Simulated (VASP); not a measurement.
# Electronic screening in MoSe2

Aim: the electronic dielectric tensor of MoSe2 by several methods and functionals. The cell has space group P6_3/mmc. The start is a cell from a database of measured crystal structures.

Calculated with VASP 6.6.1; LDA, no spin polarisation; plane waves and PAW (Mo_sv, Se).

The database entry behind the starting cell has ideal inner coordinates that were not refined, so it need not match the best structure at ambient conditions.

### 1. The starting structure

The structure is hexagonal, space group P6_3/mmc (No. 194). The conventional cell has a = 3.288 Å, b = 3.288 Å, c = 12.900 Å, α = 90.00°, β = 90.00°, γ = 120.00°. Mo has 6 Se at 2.49 Å nearest. Se has 3 Mo at 2.49 Å nearest. Farther neighbours and most contacts between anions are not listed.

### 2. Ground state

Linear response needs an insulator, so the gap is checked first.

Contents of INCAR:

```
SYSTEM = MoSe2
PREC = Accurate
ENCUT = 400
EDIFF = 1E-07
NELM = 100
ISMEAR = 0
SIGMA = 0.01
LREAL = .FALSE.
ALGO = Normal
GGA = CA
NBANDS = 32
LASPH = .TRUE.
LORBIT = 11
LWAVE = .FALSE.
LCHARG = .FALSE.
KPAR = 4
```

Contents of POSCAR:

```
MoSe2
1.0
    3.2880000000      0.0000000000      0.0000000000
   -1.6440000000      2.8474915276      0.0000000000
    0.0000000000      0.0000000000     12.9000000000
Mo Se
2 4
Direct
    0.6666666667      0.3333333333      0.7500000000
    0.3333333333      0.6666666667      0.2500000000
    0.6666666667      0.3333333333      0.3750000000
    0.3333333333      0.6666666667      0.8750000000
    0.6666666667      0.3333333333      0.1250000000
    0.3333333333      0.6666666667      0.6250000000
```

Contents of KPOINTS:

```
Automatic mesh
0
Gamma
11 11 3
0 0 0
```

Potentials, in the order of the species: Mo_sv and Se (PBE family, release 64).

Started as:

```console
> mpirun -np 4 vasp_std
```

Log:

```text
[banner, memory and clock lines left out]
running    4 mpi-ranks, on    1 nodes
 distrk:  each k-point on    1 cores,    4 groups
 distr:  one band on    1 cores,    1 groups

 POSCAR found type information on POSCAR MoSe
 POSCAR found :  2 types and       6 ions
|                                                                             |
|               ----> ADVICE to this user running VASP <----                  |
|                                                                             |
|     You enforced a specific xc type in the INCAR file but a different       |
|     [... a line on the potential file left out ...]
|     I HOPE YOU KNOW WHAT YOU ARE DOING!                                     |
|                                                                             |

 LDA part: xc-table for (Slater(with rela. corr.)+CA(PZ))
 , standard interpolation
 POSCAR, INCAR and KPOINTS ok, starting setup
 FFT: planning ... GRIDC
 FFT: planning ... GRID_SOFT
 FFT: planning ... GRID
 WAVECAR not read
 entering main loop
       N       E                     dE             d eps       ncg     rms          rms(c)
DAV:   1     0.363669229166E+03    0.36367E+03   -0.25639E+04  2360   0.123E+03
DAV:   2    -0.282197707007E+02   -0.39189E+03   -0.38137E+03  2584   0.337E+02
DAV:   3    -0.472514839511E+02   -0.19032E+02   -0.18840E+02  2560   0.652E+01
DAV:   4    -0.476225558444E+02   -0.37107E+00   -0.36964E+00  2496   0.875E+00
DAV:   5    -0.476313035292E+02   -0.87477E-02   -0.87407E-02  2656   0.116E+00    0.294E+01
DAV:   6    -0.460699399476E+02    0.15614E+01   -0.14496E+01  2208   0.206E+01    0.779E+00
DAV:   7    -0.457129511794E+02    0.35699E+00   -0.81045E+00  2240   0.139E+01    0.740E+00
DAV:   8    -0.453582134405E+02    0.35474E+00   -0.12556E+00  2488   0.610E+00    0.183E+00
DAV:   9    -0.453583192895E+02   -0.10585E-03   -0.12195E-01  2672   0.162E+00    0.923E-01
DAV:  10    -0.453543381646E+02    0.39811E-02   -0.23616E-02  2528   0.925E-01    0.105E-01
DAV:  11    -0.453543885409E+02   -0.50376E-04   -0.78255E-04  2496   0.145E-01    0.589E-02
DAV:  12    -0.453543488623E+02    0.39679E-04   -0.21741E-04  2504   0.799E-02    0.138E-02
DAV:  13    -0.453543492708E+02   -0.40854E-06   -0.24295E-05  2520   0.247E-02    0.138E-02
DAV:  14    -0.453543488165E+02    0.45437E-06   -0.35358E-06  2568   0.103E-02    0.179E-03
DAV:  15    -0.453543488353E+02   -0.18888E-07   -0.28283E-07  2208   0.262E-03
   1 F= -.45354349E+02 E0= -.45354349E+02  d E =-.114275E-63
```

Wall time 21 s (4 MPI ranks of Intel Xeon Platinum 8259CL at 2.50GHz (Skylake/Cascade Lake), shared host); peak memory 0.83 GiB.

The logs omit lines about the potential files and the build; timing stands in the text.

From OUTCAR (step 2):

```text
ion  position               nearest neighbor table
   1  0.667  0.333  0.750-   4 2.49   6 2.49   4 2.49   6 2.49   4 2.49   6 2.49
   2  0.333  0.667  0.250-   3 2.49   5 2.49   3 2.49   5 2.49   3 2.49   5 2.49
   3  0.667  0.333  0.375-   2 2.49   2 2.49   2 2.49
   4  0.333  0.667  0.875-   1 2.49   1 2.49   1 2.49
   5  0.667  0.333  0.125-   2 2.49   2 2.49   2 2.49
   6  0.333  0.667  0.625-   1 2.49   1 2.49   1 2.49

  LATTYP: Found a hexagonal cell.
 ALAT       =     3.2880000000
 C/A-ratio  =     3.9233576642

 Subroutine GETGRP returns: Found 24 space group operations
 (whereof 12 operations were pure point group operations)

The static configuration has the point symmetry D_3d.
 The point group associated with its full space group is D_6h.

 Found     32 irreducible k-points:

   k-points           NKPTS =     32   k-points in BZ     NKDIM =     32   number of bands    NBANDS=     32

   dimension x,y,z NGX =    24 NGY =   24 NGZ =   84
   dimension x,y,z NGXF=    48 NGYF=   48 NGZF=  168

   ENCUT  =  400.0 eV  29.40 Ry    5.42 a.u.   5.36  5.36 21.04*2*pi/ulx,y,z

   NELECT =      52.0000    total number of electrons

 k-points in reciprocal lattice and weights: Automatic mesh
   0.00000000  0.00000000  0.00000000       0.003
   0.09090909  0.00000000  0.00000000       0.017
   0.18181818  0.00000000  0.00000000       0.017
   0.27272727  0.00000000  0.00000000       0.017
   0.36363636  0.00000000  0.00000000       0.017
   0.45454545  0.00000000  0.00000000       0.017
   0.09090909  0.09090909  0.00000000       0.017
   0.18181818  0.09090909  0.00000000       0.033
   0.27272727  0.09090909  0.00000000       0.033
[...]
0.27272727  0.27272727  0.33333333       0.033
   0.36363636  0.27272727  0.33333333       0.033

 average (electrostatic) potential at core
       1 -75.2497       2 -75.2497       3 -51.8926       4 -51.8926       5 -51.8926
       6 -51.8926

 E-fermi :   6.4397

 k-point     1 :       0.0000    0.0000    0.0000
  band No.  band energies     occupation
    ...
     22       4.4681      2.00000
     23       4.4681      2.00000
     24       5.1946      2.00000
     25       5.4590      2.00000
     26       6.3230      2.00000
     27       8.7125      0.00000
     28       8.7125      0.00000
     29       8.7627      0.00000
     30       8.7627      0.00000
     31       9.0060      0.00000
    ...

 k-point     2 :       0.0909    0.0000    0.0000
  band No.  band energies     occupation
    ...
     22       4.2823      2.00000
     23       4.5386      2.00000
     24       5.2094      2.00000
     25       5.6392      2.00000
     26       6.1133      2.00000
     27       8.4384      0.00000
     28       8.4802      0.00000
     29       8.5933      0.00000
     30       8.7627      0.00000
     31       8.8052      0.00000
    ...

 k-point     3 :       0.1818    0.0000    0.0000
  band No.  band energies     occupation
    ...
     22       3.8561      2.00000
     23       4.4673      2.00000
     24       5.1523      2.00000
     25       5.4258      2.00000
     26       5.5117      2.00000
     27       7.7543      0.00000
     28       8.1110      0.00000
     29       8.3691      0.00000
     30       8.4416      0.00000
     31       8.5606      0.00000
    ...

  Total       -0.4664320     -0.4664320      3.5528673     -0.0000000     -0.0000000     -0.0000000
  in kB       -6.1874970     -6.1874970     47.1308866     -0.0000000     -0.0000000     -0.0000000
  external PRESSURE =      11.5852975 kB  Pullay stress =       0.0000000 kB

  energy-cutoff  :      400.00
  volume of cell :      120.78
      direct lattice vectors                 reciprocal lattice vectors
     3.288000000  0.000000000  0.000000000     0.304136253  0.175593148  0.000000000
    -1.644000000  2.847491528  0.000000000     0.000000000  0.351186295  0.000000000
     0.000000000  0.000000000 12.900000000     0.000000000  0.000000000  0.077519380

 POSITION                                       TOTAL-FORCE (eV/Angst)
 -----------------------------------------------------------------------------------
      1.64400      0.94916      9.67500         0.000000     -0.000000     -0.000000
     -0.00000      1.89833      3.22500        -0.000000      0.000000     -0.000000
      1.64400      0.94916      4.83750         0.000000     -0.000000      0.695516
     -0.00000      1.89833     11.28750        -0.000000     -0.000000      0.695516
      1.64400      0.94916      1.61250         0.000000      0.000000     -0.695516
     -0.00000      1.89833      8.06250        -0.000000      0.000000     -0.695516
 -----------------------------------------------------------------------------------
    total drift:                               -0.000000      0.000000     -0.000000

  FREE ENERGIE OF THE ION-ELECTRON SYSTEM (eV)
  ---------------------------------------------------
  free  energy   TOTEN  =       -45.3543488353 eV

  energy  without entropy=      -45.3543488353  energy(sigma->0) =      -45.35434884

 total charge
# of ion       s       p       d       tot
------------------------------------------
    1        2.288   6.201   4.039  12.528
    2        2.288   6.201   4.039  12.528
    3        1.483   2.342   0.071   3.896
    4        1.483   2.342   0.071   3.896
    5        1.483   2.342   0.071   3.896
    6        1.483   2.342   0.071   3.896
--------------------------------------------------
tot         10.508  21.770   8.362  40.639

[... 3 further parts left out ...]
```

The gap is read on the k-mesh alone, so it is an upper bound where the band edges lie off the mesh. The PAW data sets were made with PBE, though LDA sets exist; this is a small mismatch.

Numbers from this step:

```
free energy (TOTEN)            : -45.35 eV
Fermi energy                   : 6.440 eV
pressure                       : 1.159 GPa
gap on the k-mesh              : 0.7858 eV
least direct gap on the k-mesh : 1.530 eV
```

The cell has a gap of 0.786 eV on this mesh. Spin-orbit coupling is left out, which can shift or reorder these edges. Forces of up to 0.70 eV/Å remain in these settings, with PBE data sets under LDA.

(Continued in part 2 of 3.)

[Lines on the potential files, build, host, timing and source positions are cut from VASP's logs without a mark.]

[Logs are printed without paths, hosts, clocks, repeated set-up lines and the standing remarks that a program may print on its own settings, such as how far it seeks lower states.]

[Hosts, paths, dates, database ids (printed as entryN), source tags and the programs' standing remarks are cut or masked in the printed files.]
